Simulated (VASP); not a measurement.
# CsMg3 (Pmm2) in VASP: settings compared

The runs below take CsMg3 through relaxation of cell and atoms, with BLYP, AM05, PW91, r2SCAN.

Everything below comes from runs of VASP 6.6.1. Logs are shortened: lines on timing, memory, paths and dates and some standing lists are left out, and cuts for length are marked.

### Step 1. The crystal as given

The structure is orthorhombic, space group Pmm2 (No. 25). Conventional cell: a = 3.753 Å, b = 4.901 Å, c = 8.435 Å, α = 90.00°, β = 90.00°, γ = 90.00°. Cs (site symmetry mm2) is surrounded by 2 Cs at 3.75 Å and 6 Mg at 4.05 to 4.09 Å. Around Mg (site symmetry mm2) lie 6 Mg at 3.15 to 3.17 Å. Mg (site symmetry mm2) has 4 Mg at 3.05 to 3.15 Å as nearest neighbours. Mg (site symmetry mm2) is surrounded by 6 Mg at 3.05 to 3.17 Å.

The cell comes from a database or a generator and needn't be the stable form of this composition.

### Step 2. Relaxation of cell and atoms, BLYP

INCAR

```
SYSTEM = CsMg3
PREC = Accurate
ENCUT = 600
EDIFF = 1E-7
ISMEAR = -1
SIGMA = 0.05
LREAL = .False.
LASPH = .True.
NELM = 60
ALGO = Normal
ISIF = 3
LWAVE = .False.
LCHARG = .False.
GGA = B5
ALDAX = 1.0
AGGAX = 1.0
AGGAC = 1.0
ALDAC = 0.0
IBRION = 2
NSW = 60
EDIFFG = -0.02
```

KPOINTS

```
Automatic mesh
0
Gamma
  5 5 3
  0 0 0
```

POSCAR

```
CsMg3
1.0
    3.7526040000      0.0000000000      0.0000000000
    0.0000000000      4.9007570000      0.0000000000
    0.0000000000      0.0000000000      8.4345170000
Cs Mg
1 3
Direct
    0.5000000000      0.0000000000      0.1375930000
    0.5000000000      0.5000000000      0.7490380000
    0.0000000000      0.5000000000      0.4491800000
    0.0000000000      0.0000000000      0.6641890000
```

Potentials or basis: VASP PAW PBE potentials, release 64 (Cs_sv, Mg).

The run is started by

```
cat potpaw_PBE.64/Cs_sv/POTCAR potpaw_PBE.64/Mg/POTCAR > POTCAR
mpirun -np 1 vasp_std > vasp.out
```

OUTCAR:

```text
SYSTEM = CsMg3
   PREC = Accurate
   ENCUT = 600
   EDIFF = 1E-7
   ISMEAR = -1
   LREAL = .False.
   LASPH = .True.
   NELM = 60
   ISIF = 3
   GGA = B5
   IBRION = 2
   NSW = 60
   EDIFFG = -0.02

 ion  position               nearest neighbor table
   1  0.500  0.000  0.138-
   2  0.500  0.500  0.749-   3 3.15   3 3.15   4 3.17   4 3.17   4 3.17   4 3.17
   3  0.000  0.500  0.449-   4 3.05   4 3.05   2 3.15   2 3.15
   4  0.000  0.000  0.664-   3 3.05   3 3.05   2 3.17   2 3.17   2 3.17   2 3.17

  LATTYP: Found a simple orthorhombic cell.
 ALAT       =     3.7526040000
 B/A-ratio  =     1.3059616735
 C/A-ratio  =     2.2476437695

  Lattice vectors:

 A1 = (   3.7526040000,   0.0000000000,   0.0000000000)
 A2 = (   0.0000000000,   4.9007570000,   0.0000000000)
 A3 = (   0.0000000000,   0.0000000000,   8.4345170000)

Analysis of symmetry for initial positions (statically):
=====================================================================
 Subroutine PRICEL returns:
 Original cell was already a primitive cell.

 Routine SETGRP: Setting up the symmetry group for a
 simple orthorhombic supercell.

 Subroutine GETGRP returns: Found  4 space group operations
 (whereof  4 operations were pure point group operations)
 out of a pool of  8 trial point group operations.

The static configuration has the point symmetry C_2v.

Analysis of symmetry for dynamics (positions and initial velocities):
=====================================================================
 Subroutine PRICEL returns:
 Original cell was already a primitive cell.

 Routine SETGRP: Setting up the symmetry group for a
 simple orthorhombic supercell.

 Subroutine GETGRP returns: Found  4 space group operations
 (whereof  4 operations were pure point group operations)
 out of a pool of  8 trial point group operations.

The dynamic configuration has the point symmetry C_2v.

 Subroutine INISYM returns: Found  4 space group operations
 (whereof  4 operations are pure point group operations),
 and found     1 'primitive' translations

----------------------------------------------------------------------------------------

                                     Primitive cell

  volume of cell :     155.1158

  direct lattice vectors                    reciprocal lattice vectors
     3.752604000  0.000000000  0.000000000     0.266481622  0.000000000  0.000000000
     0.000000000  4.900757000  0.000000000     0.000000000  0.204050109  0.000000000
     0.000000000  0.000000000  8.434517000     0.000000000  0.000000000  0.118560434

  length of vectors
     3.752604000  4.900757000  8.434517000     0.266481622  0.204050109  0.118560434

  position of ions in fractional coordinates (direct lattice)
     0.500000000  0.000000000  0.137593000
     0.500000000  0.500000000  0.749038000
     0.000000000  0.500000000  0.449180000
     0.000000000  0.000000000  0.664189000

  ion indices of the primitive-cell ions
   primitive index   ion index
                 1           1
                 2           2
                 3           3
                 4           4

----------------------------------------------------------------------------------------

 KPOINTS: Automatic mesh

Automatic generation of k-mesh.
 Grid dimensions read from file:
 generate k-points for:    5    5    3

 Generating k-lattice:

  Cartesian coordinates                     Fractional coordinates (reciprocal lattice)
     0.053296324  0.000000000  0.000000000     0.200000000  0.000000000  0.000000000
     0.000000000  0.040810022  0.000000000     0.000000000  0.200000000  0.000000000
     0.000000000  0.000000000  0.039520145     0.000000000  0.000000000  0.333333333

  Length of vectors
     0.053296324  0.040810022  0.039520145

  Shift w.r.t. Gamma in fractional coordinates (k-lattice)
     0.000000000  0.000000000  0.000000000

 Subroutine IBZKPT returns following result:
 ===========================================

 Found     18 irreducible k-points:

 Following reciprocal coordinates:
            Coordinates               Weight
  0.000000  0.000000  0.000000      1.000000
  0.200000  0.000000  0.000000      2.000000
  0.400000  0.000000  0.000000      2.000000
  0.000000  0.200000  0.000000      2.000000
  0.200000  0.200000  0.000000      4.000000
  0.400000  0.200000  0.000000      4.000000
[... 10 lines left out ...]
  0.200000  0.400000  0.333333      8.000000
  0.400000  0.400000  0.333333      8.000000
   k-points           NKPTS =     18   k-points in BZ     NKDIM =     18   number of bands    NBANDS=     11
   number of dos      NEDOS =    301   number of ions     NIONS =      4
   total plane-waves  NPLWV =  84000
   dimension x,y,z NGX =    30 NGY =   40 NGZ =   70
   dimension x,y,z NGXF=    60 NGYF=   80 NGZF=  140
   ions per type =               1   3
   NGX,Y,Z   is equivalent  to a cutoff of  13.29, 13.57, 13.80 a.u.
   NGXF,Y,Z  is equivalent  to a cutoff of  26.58, 27.14, 27.59 a.u.
 SYSTEM =  CsMg3
   PREC   = accura    normal or accurate (medium, high low for compatibility)
   ISTART =      0    job   : 0-new  1-cont  2-samecut
   ICHARG =      2    charge: 1-file 2-atom 10-const
   ISPIN  =      1    spin polarized calculation?
   LNONCOLLINEAR =      F non collinear calculations
   LSORBIT =      F    spin-orbit coupling
   LASPH  =      T    aspherical Exc in radial PAW
   ENCUT  =  600.0 eV  44.10 Ry    6.64 a.u.   7.49  9.79 16.85*2*pi/ulx,y,z
   NELM   =     60;   NELMIN=  2; NELMDL= -5     # of ELM steps
   EDIFF  = 0.1E-06   stopping-criterion for ELM
   LREAL  =      F    real-space projection
   EDIFFG = -.2E-01   stopping-criterion for IOM
   NSW    =     60    number of steps for IOM
   IBRION =      2    ionic relax: 0-MD 1-quasi-New 2-CG
   NFREE  =      1    steps in history (QN), initial steepest desc. (CG)
   ISIF   =      3    stress and relaxation
   ISYM   =      2    0-nonsym 1-usesym 2-fastsym
   POTIM  = 0.5000    time-step for ionic-motion
   TEBEG  =    0.0;   TEEND  =   0.0 temperature during run
   PSTRESS=    0.0 pullay stress
   NELECT =      15.0000    total number of electrons
   NUPDOWN=      -1.0000    fix difference up-down
   EMIN   =  10.00;   EMAX   =-10.00  energy-range for DOS
   EFERMI =   0.00;   METHOD = LEGACY
   ISMEAR =    -1;   SIGMA  =   0.05  broadening in eV -4-tet -1-fermi 0-gaus
   EFERMI_NEDOS =   21; number of points for ismear=-14 and -15
   IALGO  =     38    algorithm
   IMIX   =      4    mixing-type and parameters
     AMIX     =   0.40;   BMIX     =  1.00
     AMIX_MAG =   1.60;   BMIX_MAG =  1.00
  volume/ion in A,a.u.               =      38.78       261.69
  Fermi-wavevector in a.u.,A,eV,Ry     =   0.751427  1.419990  7.682419  0.564642
  Thomas-Fermi vector in A             =   1.848405
   LORBIT       =      0    0 simple, 1 ext, 2 COOP (PROOUT), +10 PAW based schemes
   GGA     = B5    functional components
   LHFCALC =     F    Hartree Fock is set to
   AEXX    =    0.0000 exact exchange contribution
   IVDW    =     0    specifies the selected vdW correction
   LEPSILON=     F    determine dielectric tensor
   LRPA    =     F    only Hartree local field effects (RPA)
 conjugate gradient relaxation of ions
 non-spin polarized calculation
  energy-cutoff  :      600.00
  volume of cell :      155.12
 maximum number of plane-waves:      5208
 NGX is ok and might be reduce to    30
   NGX = 15   NGY = 19   NGZ = 33

--------------------------------------- Ionic step        1  -------------------------------------------

 number of electron      14.9999999 magnetization

 Free energy of the ion-electron system (eV)
  ---------------------------------------------------
  ext. energy  EPLUGINS =         0.00000000
  ---------------------------------------------------
  free energy    TOTEN  =        -2.14551032 eV

  energy without entropy =       -2.12026367  energy(sigma->0) =       -2.13288699

------------------------ aborting loop because EDIFF is reached ----------------------------------------

  FORCE on cell =-STRESS in cart. coord.  units (eV):
  Direction    XX          YY          ZZ          XY          YZ          ZX
  --------------------------------------------------------------------------------------
  -------------------------------------------------------------------------------------
  Total        0.3483729      1.4442799      0.8096891      0.0000000      0.0000000      0.0000000
  in kB        3.5983125     14.9178362      8.3632049      0.0000000      0.0000000      0.0000000
  external PRESSURE =       8.9597846 kB  Pullay stress =       0.0000000 kB
[... 251 lines left out ...]
  energy  without entropy=       -2.1778844886  energy(sigma->0) =       -2.18732600

--------------------------------------- Ionic step        8  -------------------------------------------

 number of electron      15.0000001 magnetization

 Free energy of the ion-electron system (eV)
  ---------------------------------------------------
  ext. energy  EPLUGINS =         0.00000000
  ---------------------------------------------------
  free energy    TOTEN  =        -2.19683559 eV

  energy without entropy =       -2.17850256  energy(sigma->0) =       -2.18766907

 E-fermi :   1.7712     XC(G=0):  -6.6145

 val. band max:        1.7604960697   @ k =   0.2000   0.4000   0.3333
 cond. band min:       1.8441382549   @ k =   0.0000   0.2000   0.3333
 fundamental gap:      0.0836421852
 Fermi energy:         1.7711790016

 k-point     1 :       0.0000    0.0000    0.0000
  band No.  band energies     occupation
      1     -21.8672      2.00000
      2      -8.6908      2.00000
      3      -8.6545      2.00000
      4      -8.1115      2.00000
      5      -3.5260      2.00000
      6      -0.4131      2.00000
      7       0.7685      2.00000
      8       1.7050      1.57984
      9       2.3254      0.00003
     10       3.4055      0.00000
     11       3.6345      0.00000
[... 267 lines left out ...]
  FREE ENERGIE OF THE ION-ELECTRON SYSTEM (eV)
  ---------------------------------------------------
  free  energy   TOTEN  =        -2.1968355887 eV

  energy  without entropy=       -2.1785025589  energy(sigma->0) =       -2.18766907

 reached required accuracy - stopping structural energy minimisation
```

Wall time 3.5 min (1 thread of Intel Xeon 6975P-C (Granite Rapids), shared host); peak memory 0.3 GiB.

Results:

```yaml
Free_energy: -2.1968 eV
Relaxed_volume: 42.08 Å³/atom
Relaxed_cell: a = 3.832 Å, b = 5.171 Å, c = 8.493 Å, α = 90.00°, β = 90.00°, γ = 90.00°
Space_group_after_relaxing_to_0.05_Å: Pmm2 (No. 25)
Energy_gained_by_relaxing: 12.8 meV/atom
Ionic_steps: 8
Pressure_after_relaxing: 0.0 GPa
Largest_force_after_relaxing: 0.018 eV/Å
Band_gap_on_the_k_mesh: none (metal or under the smearing width)
```

Forces in eV/Å, atoms in the order of the input:
```
Cs   0.000  0.000  0.018
Mg   0.000  0.000 -0.009
Mg   0.000  0.000 -0.004
Mg   0.000  0.000 -0.005
```

Step by step:
```tsv
step	energy change (eV)	largest force (eV/Å)	pressure (GPa)	volume (Å³)
1	0.0000	0.0980	0.90	155.12
2	-0.0270	0.1176	0.45	160.03
3	-0.0386	0.1527	-0.03	166.43
4	-0.0415	0.1378	-0.03	166.70
5	-0.0484	0.0842	-0.04	167.48
6	-0.0485	0.0847	-0.01	169.01
7	-0.0513	0.0217	-0.03	168.19
8	-0.0513	0.0185	-0.03	168.31
```

Final structure:
```cif
data_structure
_symmetry_space_group_name_H-M 'P 1'
_symmetry_Int_Tables_number 1
_cell_length_a 3.8322
_cell_length_b 5.1710
_cell_length_c 8.4933
_cell_angle_alpha 90.000
_cell_angle_beta 90.000
_cell_angle_gamma 90.000
_cell_volume 168.31
loop_
_atom_site_label
_atom_site_type_symbol
_atom_site_fract_x
_atom_site_fract_y
_atom_site_fract_z
_atom_site_occupancy
Cs1 Cs 0.50000 0.00000 0.13704 1
Mg1 Mg 0.50000 0.50000 0.73984 1
Mg2 Mg 0.00000 0.50000 0.45520 1
Mg3 Mg 0.00000 0.00000 0.66792 1
```

Caveat: the PAW data sets were made with another functional, which shifts forces and pressure a little.

(Continued in part 2 of 2.)
